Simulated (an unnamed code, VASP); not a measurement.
**Zn11Cd5Se16 (Cd0.325Zn0.675Se, zincblende): VASP beside the unnamed code**

Aim: how closely do two programs agree when they are given the same cell, functional and k mesh? The cell is invented: As first built, before any earlier steps moved the atoms or strained the cell (in the runner's words): 1x2x2 conventional cells of the ZnSe type (32 atoms: 11 Zn, 16 Se, 5 Cd); Zn/Cd share their sites, the best of 600 random draws by like-pair counts in two shells; start lattice by linear mixing of the end members' cells; atoms moved at random by 0.02 A. It may not be a known or stable phase. Of the first pair: The structure shown is the end of the unnamed-code relaxation below.

Program: the unnamed code. Level of theory: plane waves, with VASP 6.6.1 beside it; PBE. Results are calculated unless marked as measured.

### Step 1. Set-up

The cell holds 32 atoms: 11 Zn, 16 Se and 5 Cd. Cell: a = 5.802 Å, b = 11.831 Å, c = 11.795 Å, α = 89.8°, β = 90.0°, γ = 90.0°. It derives from ZnSe (ZnSe type, space group 216), repeated 1×2×2. As first built, before any earlier steps moved the atoms or strained the cell (in the runner's words): 1x2x2 conventional cells of the ZnSe type (32 atoms: 11 Zn, 16 Se, 5 Cd); Zn/Cd share their sites, the best of 600 random draws by like-pair counts in two shells; start lattice by linear mixing of the end members' cells; atoms moved at random by 0.02 A.

### Step 2. The unnamed code: relaxation, PBE

The unnamed code runs on its default PAW (the set named soft_2) files.

This run makes the geometry at which the two programs are then compared.

File input.yaml:

```yaml
crystal:
  lattice:
    - [5.87458, 0.00016, -3.0e-05]
    - [0.00033, 11.76769, 0.01977]
    - [-6.0e-05, 0.01977, 11.73033]
  atoms:
    - { symbol: Zn, position: [0.9983, 0.24386, 0.24496] }
    - { symbol: Zn, position: [0.49977, 0.99652, 0.25176] }
    - { symbol: Zn, position: [0.49899, 0.25216, 0.00162] }
    - { symbol: Zn, position: [0.99948, 0.99208, 0.49773] }
    - { symbol: Zn, position: [0.50135, 0.99214, 0.74768] }
    - { symbol: Zn, position: [0.99948, 0.50321, 0.99913] }
    - { symbol: Zn, position: [0.00286, 0.7551, 0.25006] }
    - { symbol: Zn, position: [0.5021, 0.74794, 0.99879] }
    - { symbol: Zn, position: [0.99924, 0.75059, 0.75103] }
    - { symbol: Zn, position: [0.49923, 0.5087, 0.75808] }
    - { symbol: Zn, position: [0.49963, 0.75681, 0.50262] }
    - { symbol: Se, position: [0.23189, 0.11385, 0.36716] }
    - { symbol: Se, position: [0.23115, 0.36842, 0.117] }
    - { symbol: Se, position: [0.73142, 0.12838, 0.13017] }
    - { symbol: Se, position: [0.76782, 0.36872, 0.36805] }
    - { symbol: Se, position: [0.28371, 0.12205, 0.8749] }
    - { symbol: Se, position: [0.2712, 0.38324, 0.63331] }
    - { symbol: Se, position: [0.75693, 0.10792, 0.62583] }
    - { symbol: Se, position: [0.736, 0.38439, 0.8838] }
    - { symbol: Se, position: [0.25542, 0.64066, 0.37482] }
    - { symbol: Se, position: [0.26866, 0.86802, 0.12979] }
    - { symbol: Se, position: [0.76967, 0.63443, 0.11871] }
    - { symbol: Se, position: [0.74961, 0.87394, 0.37441] }
    - { symbol: Se, position: [0.24511, 0.6282, 0.87751] }
    - { symbol: Se, position: [0.24536, 0.87401, 0.6259] }
    - { symbol: Se, position: [0.73341, 0.63491, 0.63316] }
    - { symbol: Se, position: [0.73953, 0.86774, 0.87023] }
    - { symbol: Cd, position: [0.00053, 0.99853, 0.00162] }
    - { symbol: Cd, position: [0.99804, 0.25066, 0.75514] }
    - { symbol: Cd, position: [0.49849, 0.24204, 0.49764] }
    - { symbol: Cd, position: [0.49901, 0.50149, 0.24337] }
    - { symbol: Cd, position: [0.99923, 0.50703, 0.50343] }
kpoints:
  mp_grid: { grid: [2, 1, 1], shift: [0.5, 0.0, 0.0] }
hamiltonian:
  xc: pbe
scf:
  occupations: { method: fermi_dirac, width: 0.01 }
output:
  forces: true
  stress: true
relax:
  f_tol: 0.02
  max_steps: 25
  cell: { stress_tol: 0.1 }
```

Command:

```console
dft run input.yaml --threads 8 --pin off --max-ram 15360MiB --backend cpu --events-out ev --progress --plain --runs-dir out
```

Numbers of over 12 decimals in the logs are rounded to 6 here.

The program printed:

```text
The last accepted step is kept in <dir> (removed where the run ends without a failure and the disk answers)
Engine: dft, aarch64-unknown-linux-gnu
Pseudopotentials: kind: paw
Pseudopotential: Zn, paw, valence charge 12, recommended cutoff 420 eV (normal), Zn.paw
Pseudopotential: Se, paw, valence charge 16, recommended cutoff 420 eV (normal), Se.paw
Pseudopotential: Cd, paw, valence charge 20, recommended cutoff 420 eV (normal), Cd.paw
Functional definition: PBE
  parameter kappa = 0.804
  parameter beta = 0.066725
  exchange = pbe_x(kappa = kappa, mu = beta*pi^2/3)
  correlation = pbe_c(beta = beta)
Crystal: 32 atoms, lattice volume = 810.918 Å³
Basis set: ecut = 420 eV, 15805 PW (Γ), exchange–correlation on 80×160×160 points (8 copies of the dense FFT grid, shifted against one another)
Bands: 293, of which v1, the nominal top of the filled ones, is band 244 counted from 1 (243 counted from 0)
Symmetry: 1 space group operations
Space group: P1 (ITA 1), of the structure as read, at distance tolerance 9.3e-5 Å
k-points: 1 of 2 (time reversal used)
Non-local potential: Zn, projectors of the file, l = 0: 2, l = 1: 2, l = 2: 3, l = 3: 1
Non-local potential: Se, projectors of the file, l = 0: 2, l = 1: 2, l = 2: 3, l = 3: 1
Non-local potential: Cd, projectors of the file, l = 0: 3, l = 1: 2, l = 2: 2, l = 3: 1
PAW form: soft (Blöchl's): semilocal exchange-correlation on the pseudo side does not see the compensation charge
PAW one-centre angular grid: Zn, 590 points (default); XC on 64 Gauss nodes
PAW one-centre angular grid: Se, 590 points (default); XC on 64 Gauss nodes
PAW one-centre angular grid: Cd, 590 points (default); XC on 64 Gauss nodes
Initial density: superposition of atomic densities (neutral atoms: chi_scale 0, normalization atom), corrected by the library's trained network
Initial wavefunctions: pseudopotential atomic-orbital guess
Functional: x = pbe(κ = 0.804, μ = 0.219515), c = pbe(β = 0.066725)
SCF iter   1: F=—  HF=-165308.867726 eV  |F-HF|=—  |Δ(HF+E_count)|=         —  Δρ=1.55e-3  dr2=3.07e-2  ethr=1.77e-3  ⟨swp⟩=6.0  Hψ=1030  notcnv=0  defer=1
preconditioner: auto → Resta (q_TF=auto, 2.507 Å⁻¹)  ε∞=5.0  [insulator: Δε(μ)=2.562 eV  Ē_g=11.046 eV  σ=0.010 eV  W_gap=1.00  n_scr=228 (ndim 8)  ℏωp=22.1 eV  f_vac=0.156  D(μ)=0.00/eV (n_scr^D=0)  ε∞_Penn≈5.0]
SCF iter   2: F=—  HF=-165308.867976 eV  |F-HF|=—  |Δ(HF+E_count)|=   2.50e-4  Δρ=8.29e-4  dr2=7.37e-3  ethr=6.29e-6  ⟨swp⟩=2.0  Hψ=486  notcnv=0  defer=44
SCF iter   3: F=—  HF=-165308.867978 eV  |F-HF|=—  |Δ(HF+E_count)|=   2.59e-6  Δρ=4.04e-4  dr2=1.08e-3  ethr=1.51e-6  ⟨swp⟩=2.0  Hψ=397  notcnv=0  defer=44
SCF iter   4: F=—  HF=-165308.867787 eV  |F-HF|=—  |Δ(HF+E_count)|=   1.92e-4  Δρ=1.54e-4  dr2=2.23e-4  ethr=2.21e-7  ⟨swp⟩=2.0  Hψ=392  notcnv=0  defer=44
SCF iter   5: F=—  HF=-165308.867976 eV  |F-HF|=—  |Δ(HF+E_count)|=   1.89e-4  Δρ=7.29e-5  dr2=5.40e-5  ethr=4.57e-8  ⟨swp⟩=2.0  Hψ=393  notcnv=0  defer=44
SCF iter   6: F=—  HF=-165308.867798 eV  |F-HF|=—  |Δ(HF+E_count)|=   1.78e-4  Δρ=2.10e-5  dr2=3.33e-6  ethr=1.11e-8  ⟨swp⟩=2.0  Hψ=393  notcnv=0  defer=44
SCF iter   7: F=—  HF=-165308.867804 eV  |F-HF|=—  |Δ(HF+E_count)|=   6.00e-6  Δρ=7.37e-6  dr2=4.44e-7  ethr=6.82e-10  ⟨swp⟩=2.0  Hψ=393  notcnv=0  defer=44
SCF iter   8: F=—  HF=-165308.867805 eV  |F-HF|=—  |Δ(HF+E_count)|=   9.49e-7  Δρ=5.07e-6  dr2=1.26e-7  ethr=2.05e-11  ⟨swp⟩=4.0  Hψ=1009  notcnv=0
SCF iter   9: F=-165308.867805 eV  HF=-165308.867805 eV  |F-HF|=6.46e-9  |Δ(HF+E_count)|=   3.02e-8  Δρ=1.72e-6  dr2=1.75e-8  ethr=2.05e-11  ⟨swp⟩=4.0  Hψ=934  notcnv=0
SCF 1 converged in 9 iterations: F = -165308.867805 eV  dr2 = 1.75e-8
  greatest PAW one-centre occupation: 1.000 electrons in one spin orbital (limit 2), on the Cd atom at site 31 (counted from 0), in its partial waves of l = 0
relax step   1: F+E_penalty+E_count = -165308.86780508 eV  Δ(F+E_penalty+E_count) = +0.000e0 eV  max|allowed force component| = 2.134e-2 eV/Å  Δτ_max = 0.0000 Å  P = -0.080 GPa  Ω = 810.918 Å³  (9 SCF iters, dr2 threshold 1.00e-7 eV, accepted)
[...]
relax step   3: F+E_penalty+E_count = -165308.88428071 eV  Δ(F+E_penalty+E_count) = -1.196e-4 eV  max|allowed force component| = 5.935e-3 eV/Å  Δτ_max = 0.0038 Å  P = -0.009 GPa  Ω = 809.653 Å³  energy of the carried Pulay correction = +3.572e-4 eV  (6 SCF iters, dr2 threshold 2.51e-8 eV, accepted)
[...]
relax step   4: F+E_penalty+E_count = -165308.88375257 eV  Δ(F+E_penalty+E_count) = +5.281e-4 eV  max|allowed force component| = 5.921e-3 eV/Å  Δτ_max = 0.0000 Å  P = -0.009 GPa  Ω = 809.653 Å³  stress off target by 1.56e-2 GPa  SCF on the basis re-selected at this cell (its energy is not comparable with the rows above)  (7 SCF iters)
basis re-selected at this cell: Δ(F+E_penalty+E_count) = +5.281e-4 eV, ΔP = +0.000 GPa vs the last step (what re-selecting the basis moved, of the pressure what is left beyond the Pulay correction that the steps carried, after the strain that the cell walked since its last selection, with what the two solves' SCF thresholds leave and, on support functions, any second-order correction that the steps lacked; it is no m [...]
SCF converged after 7 iterations
Free energy (F): -165308.883753 eV
Harris-Foulkes:  -165308.883753 eV  (|F-HF|=4.07e-10)
Internal energy: -165308.883753 eV  (E = F + TS)
E sigma→0 (E₀):  -165308.883753 eV
Fermi energy:    7.520839 eV
--- Per-component energies (eV) ---
  E_band       = -8840.578390
  E_kinetic    = 5855.124220
  E_local      = -81177.996732  (includes V_loc(G=0)·N_el)
  E_nonlocal   = -2604.108839
  E_hartree    = 37952.951563
  E_xc         = -4053.450673
  E_vxc        = -3241.666328  (∫ρ·V_xc dr)
  E_paw        = -71112.789103  (= ΣΔE_a)
  E_vpaw       = -3577.821214  (= ΣTr[D̂ρ^β])
  E_aug_tail   = -0.013170  (compensation charges beyond the density's cutoff)
  E_ewald      = -50168.601018
  E_smearing   = -0.000000  (= −TS)
  E_closure    = -0.000000  (closes the sum)
  Σ components = -165308.883753   (vs F -165308.883753, Δ=0.00e0)
--- Forces (eV/Å), atoms counted from 1 ---
  atom   1  Zn    -0.00349658     0.00127424     0.00128134
  atom   2  Zn    -0.00158865     0.00143806     0.00151435
  atom   3  Zn    -0.00135007     0.00181464     0.00045704
  atom   4  Zn    -0.00173883     0.00031677    -0.00195169
  atom   5  Zn     0.00208209    -0.00106413    -0.00132168
  atom   6  Zn    -0.00175332    -0.00138723    -0.00034834
  atom   7  Zn     0.00220096     0.00083538     0.00170957
  atom   8  Zn     0.00019435    -0.00088686    -0.00277400
  atom   9  Zn    -0.00326220    -0.00125840    -0.00226620
  atom  10  Zn    -0.00224444    -0.00133908     0.00040992
  atom  11  Zn    -0.00176174     0.00070465     0.00153865
  atom  12  Se     0.00116069     0.00007690     0.00132817
  atom  13  Se     0.00082946     0.00067546     0.00062950
  atom  14  Se     0.00262569    -0.00304067    -0.00292200
  atom  15  Se     0.00232801     0.00364202     0.00350251
  atom  16  Se    -0.00270969    -0.00162329     0.00133216
  atom  17  Se    -0.00079908    -0.00096741    -0.00457231
  atom  18  Se     0.00141707     0.00455638     0.00299340
  atom  19  Se     0.00211227    -0.00148092    -0.00201890
  atom  20  Se    -0.00195941    -0.00592093     0.00022765
  atom  21  Se    -0.00274983     0.00254269    -0.00248471
  atom  22  Se     0.00000361    -0.00141073     0.00090803
  atom  23  Se     0.00172054     0.00010948    -0.00013618
  atom  24  Se     0.00103026     0.00069527     0.00102041
  atom  25  Se     0.00011842    -0.00002764     0.00064177
  atom  26  Se     0.00437008    -0.00215129    -0.00293250
  atom  27  Se     0.00246573     0.00421337     0.00387842
  atom  28  Cd    -0.00049659    -0.00007461     0.00035287
  atom  29  Cd    -0.00071051    -0.00006603    -0.00042225
  atom  30  Cd     0.00075283     0.00018092     0.00068048
  atom  31  Cd     0.00054650    -0.00016140     0.00024376
  atom  32  Cd     0.00066241    -0.00021562    -0.00049863
  max |Σ_I F_I| component: 6.16e-7 eV/Å
--- Stress (GPa, compression-positive) ---
       -0.005951      -0.000684      -0.000181
       -0.000684      -0.010997      -0.004576
       -0.000181      -0.004576      -0.010952
  P = ⅓ Tr σ = -0.0093 GPa (-0.093 kbar)
--- Relaxed structure (3 steps of the walk, 3 accepted, 1 SCFs on fresh bases) ---
  F+E_penalty+E_count = -165308.88375257 eV   max|allowed force component| = 5.921e-3 eV/Å   (the final SCF, on the basis selected at the relaxed cell)
  cell:  # Å, volume = 809.6530 Å³
    - [5.802103, 4.2318994886680394e-5, -0.000113098]
    - [8.818401626703566e-5, 11.831116, 0.018929]
    - [-0.000225233, 0.018930, 11.794754]
  atoms:
    - { symbol: Zn, position: [0.998266, 0.244140, 0.245169] }
    - { symbol: Zn, position: [0.499713, 0.996547, 0.251648] }
    - { symbol: Zn, position: [0.498881, 0.251949, 0.0015692] }
    - { symbol: Zn, position: [0.999542, 0.992263, 0.497716] }
    - { symbol: Zn, position: [0.501337, 0.992179, 0.747955] }
    - { symbol: Zn, position: [0.999463, 0.503238, 0.999228] }
    - { symbol: Zn, position: [0.00290416, 0.755058, 0.249952] }
    - { symbol: Zn, position: [0.502031, 0.748118, 0.998694] }
    - { symbol: Zn, position: [0.999169, 0.750559, 0.750951] }
    - { symbol: Zn, position: [0.499162, 0.508434, 0.757868] }
    - { symbol: Zn, position: [0.499642, 0.756659, 0.502562] }
    - { symbol: Se, position: [0.231683, 0.114166, 0.367330] }
    - { symbol: Se, position: [0.230898, 0.368632, 0.117197] }
    - { symbol: Se, position: [0.731338, 0.128255, 0.130124] }
    - { symbol: Se, position: [0.767832, 0.368883, 0.368094] }
    - { symbol: Se, position: [0.284097, 0.121845, 0.875057] }
    - { symbol: Se, position: [0.271034, 0.383123, 0.633268] }
    - { symbol: Se, position: [0.756999, 0.108069, 0.625954] }
    - { symbol: Se, position: [0.735864, 0.384102, 0.883669] }
    - { symbol: Se, position: [0.255384, 0.640568, 0.374683] }
    - { symbol: Se, position: [0.268997, 0.868070, 0.129681] }
    - { symbol: Se, position: [0.770120, 0.634517, 0.118714] }
    - { symbol: Se, position: [0.749777, 0.873897, 0.374314] }
    - { symbol: Se, position: [0.245034, 0.628232, 0.877409] }
    - { symbol: Se, position: [0.245320, 0.873992, 0.625954] }
    - { symbol: Se, position: [0.733312, 0.634705, 0.632930] }
    - { symbol: Se, position: [0.739532, 0.867786, 0.870345] }
    - { symbol: Cd, position: [0.000413669, 0.998402, 0.00175744] }
    - { symbol: Cd, position: [0.998037, 0.250412, 0.755185] }
    - { symbol: Cd, position: [0.498460, 0.242245, 0.497969] }
    - { symbol: Cd, position: [0.499117, 0.501755, 0.243345] }
    - { symbol: Cd, position: [0.999259, 0.506941, 0.503117] }
```

The job ended after 23 s (8 threads of Arm Neoverse V2, shared host; peak memory 1.7 GiB).

### Step 3. VASP: single point, PBE, relaxed cell, pair 1

The same cell, functional, mesh and smearing now go to VASP, with its own data sets.

Lines of VASP's logs that name or quote its potential files are left out.

File INCAR:

```
SYSTEM = Zn11Cd5Se16
PREC = Accurate
ENCUT = 500
EDIFF = 1E-06
NELM = 120
ISMEAR = -1
SIGMA = 0.01
LREAL = Auto
ALGO = Normal
GGA = PE
NBANDS = 168
LORBIT = 11
LWAVE = .FALSE.
LCHARG = .FALSE.
ISIF = 2
ISYM = 0
LASPH = .TRUE.
GGA_COMPAT = .FALSE.
EFERMI = MIDGAP
```

File POSCAR:

```
Zn11Cd5Se16
1.0
    5.8021030000      0.0000420000     -0.0001130000
    0.0000880000     11.8311160000      0.0189290000
   -0.0002250000      0.0189300000     11.7947540000
Zn Se Cd
11 16 5
Direct
    0.9982700000      0.2441400000      0.2451700000
    0.4997100000      0.9965500000      0.2516500000
    0.4988800000      0.2519500000      0.0015700000
    0.9995400000      0.9922600000      0.4977200000
    0.5013400000      0.9921800000      0.7479500000
    0.9994600000      0.5032400000      0.9992300000
    0.0029000000      0.7550600000      0.2499500000
    0.5020300000      0.7481200000      0.9986900000
    0.9991700000      0.7505600000      0.7509500000
    0.4991600000      0.5084300000      0.7578700000
    0.4996400000      0.7566600000      0.5025600000
    0.2316800000      0.1141700000      0.3673300000
    0.2309000000      0.3686300000      0.1172000000
    0.7313400000      0.1282500000      0.1301200000
    0.7678300000      0.3688800000      0.3680900000
    0.2841000000      0.1218400000      0.8750600000
    0.2710300000      0.3831200000      0.6332700000
    0.7570000000      0.1080700000      0.6259500000
    0.7358600000      0.3841000000      0.8836700000
    0.2553800000      0.6405700000      0.3746800000
    0.2690000000      0.8680700000      0.1296800000
    0.7701200000      0.6345200000      0.1187100000
    0.7497800000      0.8739000000      0.3743100000
    0.2450300000      0.6282300000      0.8774100000
    0.2453200000      0.8739900000      0.6259500000
    0.7333100000      0.6347100000      0.6329300000
    0.7395300000      0.8677900000      0.8703400000
    0.0004100000      0.9984000000      0.0017600000
    0.9980400000      0.2504100000      0.7551800000
    0.4984600000      0.2422500000      0.4979700000
    0.4991200000      0.5017600000      0.2433500000
    0.9992600000      0.5069400000      0.5031200000
```

File KPOINTS:

```
Points of the shifted mesh
2
Reciprocal
 0.2500000000  0.0000000000  0.0000000000 1
 0.7500000000  0.0000000000  0.0000000000 1
```

The projector-augmented-wave data sets are Zn, Se and Cd (PBE family, release 64).

Command:

```console
mpirun -np 4 vasp_std
```

The program printed:

```text
[banner, memory and clock lines left out]
running    4 mpi-ranks, on    1 nodes
[...]
LDA part: xc-table for (Slater+PW92), standard interpolation
 POSCAR, INCAR and KPOINTS ok, starting setup
[...]
entering main loop
       N       E                     dE             d eps       ncg     rms          rms(c)
DAV:   1     0.259665324342E+04    0.25967E+04   -0.12312E+05   672   0.176E+03
DAV:   2     0.323378191823E+03   -0.22733E+04   -0.21971E+04   672   0.451E+02
DAV:   3    -0.704731739400E+02   -0.39385E+03   -0.38097E+03   736   0.170E+02
DAV:   4    -0.983238338712E+02   -0.27851E+02   -0.27580E+02   752   0.432E+01
[...]
DAV:  15    -0.938611681050E+02   -0.10634E-04   -0.30694E-05   760   0.336E-02    0.937E-03
DAV:  16    -0.938611693799E+02   -0.12749E-05   -0.91027E-06   712   0.271E-02    0.285E-03
DAV:  17    -0.938611703100E+02   -0.93008E-06   -0.42630E-06   536   0.764E-03
   1 F= -.93861170E+02 E0= -.93861170E+02  d E =0.000000E+00
```

Parts of OUTCAR (step 3):

```text
  Total        1.1321534      1.1302164      1.1263033     -0.0063772     -0.0236377     -0.0011401
  in kB        2.2403554      2.2365225      2.2287791     -0.0126195     -0.0467754     -0.0022560
  external PRESSURE =       2.2352190 kB  Pullay stress =       0.0000000 kB

 POSITION                                       TOTAL-FORCE (eV/Angst)
 -----------------------------------------------------------------------------------
      5.79203      2.89313      2.89623        -0.002079      0.001280      0.000464
      2.89940     11.79508      2.98696        -0.000591      0.001589      0.000776
      2.89457      2.98090      0.02323        -0.000949      0.001384      0.000720
      5.79941     11.74901      5.88915        -0.000292      0.001799     -0.002896
      2.90875     11.75278      8.84061         0.001101      0.000299     -0.000499
      5.79879      5.97285     11.79508        -0.000580     -0.001571      0.000441
      0.01684      8.93793      2.96239         0.000744      0.001139      0.001704
      2.91267      8.87002     11.79341         0.000545     -0.000803     -0.003014
      5.79718      8.89422      8.87136        -0.000821     -0.001498     -0.002645
      2.89605      6.02966      8.94846        -0.001034     -0.000880      0.000412
      2.89892      8.96167      5.94184        -0.000636      0.000125      0.001315
      1.34416      1.35772      4.33470        -0.006822     -0.005883     -0.006665
      1.33971      4.36353      1.38930        -0.009774     -0.005722     -0.004880
      4.24329      1.51983      1.53708        -0.008177      0.003095      0.002374
[...]
-----------------------------------------------------------------------------------
    total drift:                               -0.001043     -0.010383      0.001091

  FREE ENERGIE OF THE ION-ELECTRON SYSTEM (eV)
  ---------------------------------------------------
  free  energy   TOTEN  =       -93.8611703100 eV

  energy  without entropy=      -93.8611703100  energy(sigma->0) =      -93.86117031

[... 3 further parts left out ...]
[key lines of the parts left out:]
E-fermi :   2.0571
```

The run ends at a pressure of 0.22 GPa, with forces up to 0.014 eV/Å.

### Step 4. Differences

Known differences besides the potentials themselves: the data sets hold 488 valence electrons in the unnamed code (on its default PAW (the set named soft_2) files) and 288 in VASP; the cutoff is 420 eV in the unnamed code and 500 eV in VASP (PREC = Accurate, projectors in real space); the unnamed code's pressure holds a Pulay correction, VASP's none. Total energies have different zeros and are not compared.

The two programs side by side:

```tsv
quantity	unnamed code	VASP	difference
pressure (GPa)	-0.01	0.22	-0.23
gap on the k mesh (eV)	2.614	2.618	-0.004
```

The largest component of a force difference here is 17 meV/Å. A gap on the mesh is an upper bound, since the band edges may lie between its points.

[end of part 1 of 2]

[Lines on the potential files, build, host, timing and source positions are cut from VASP's logs without a mark.]

[Logs are printed without paths, hosts, clocks, repeated set-up lines and the standing remarks that a program may print on its own settings, such as how far it seeks lower states.]

[Hosts, paths, dates, database ids (printed as entryN), source tags and the programs' standing remarks are cut or masked in the printed files.]

[VASP runs that did not converge can be left out without a line of their own.]
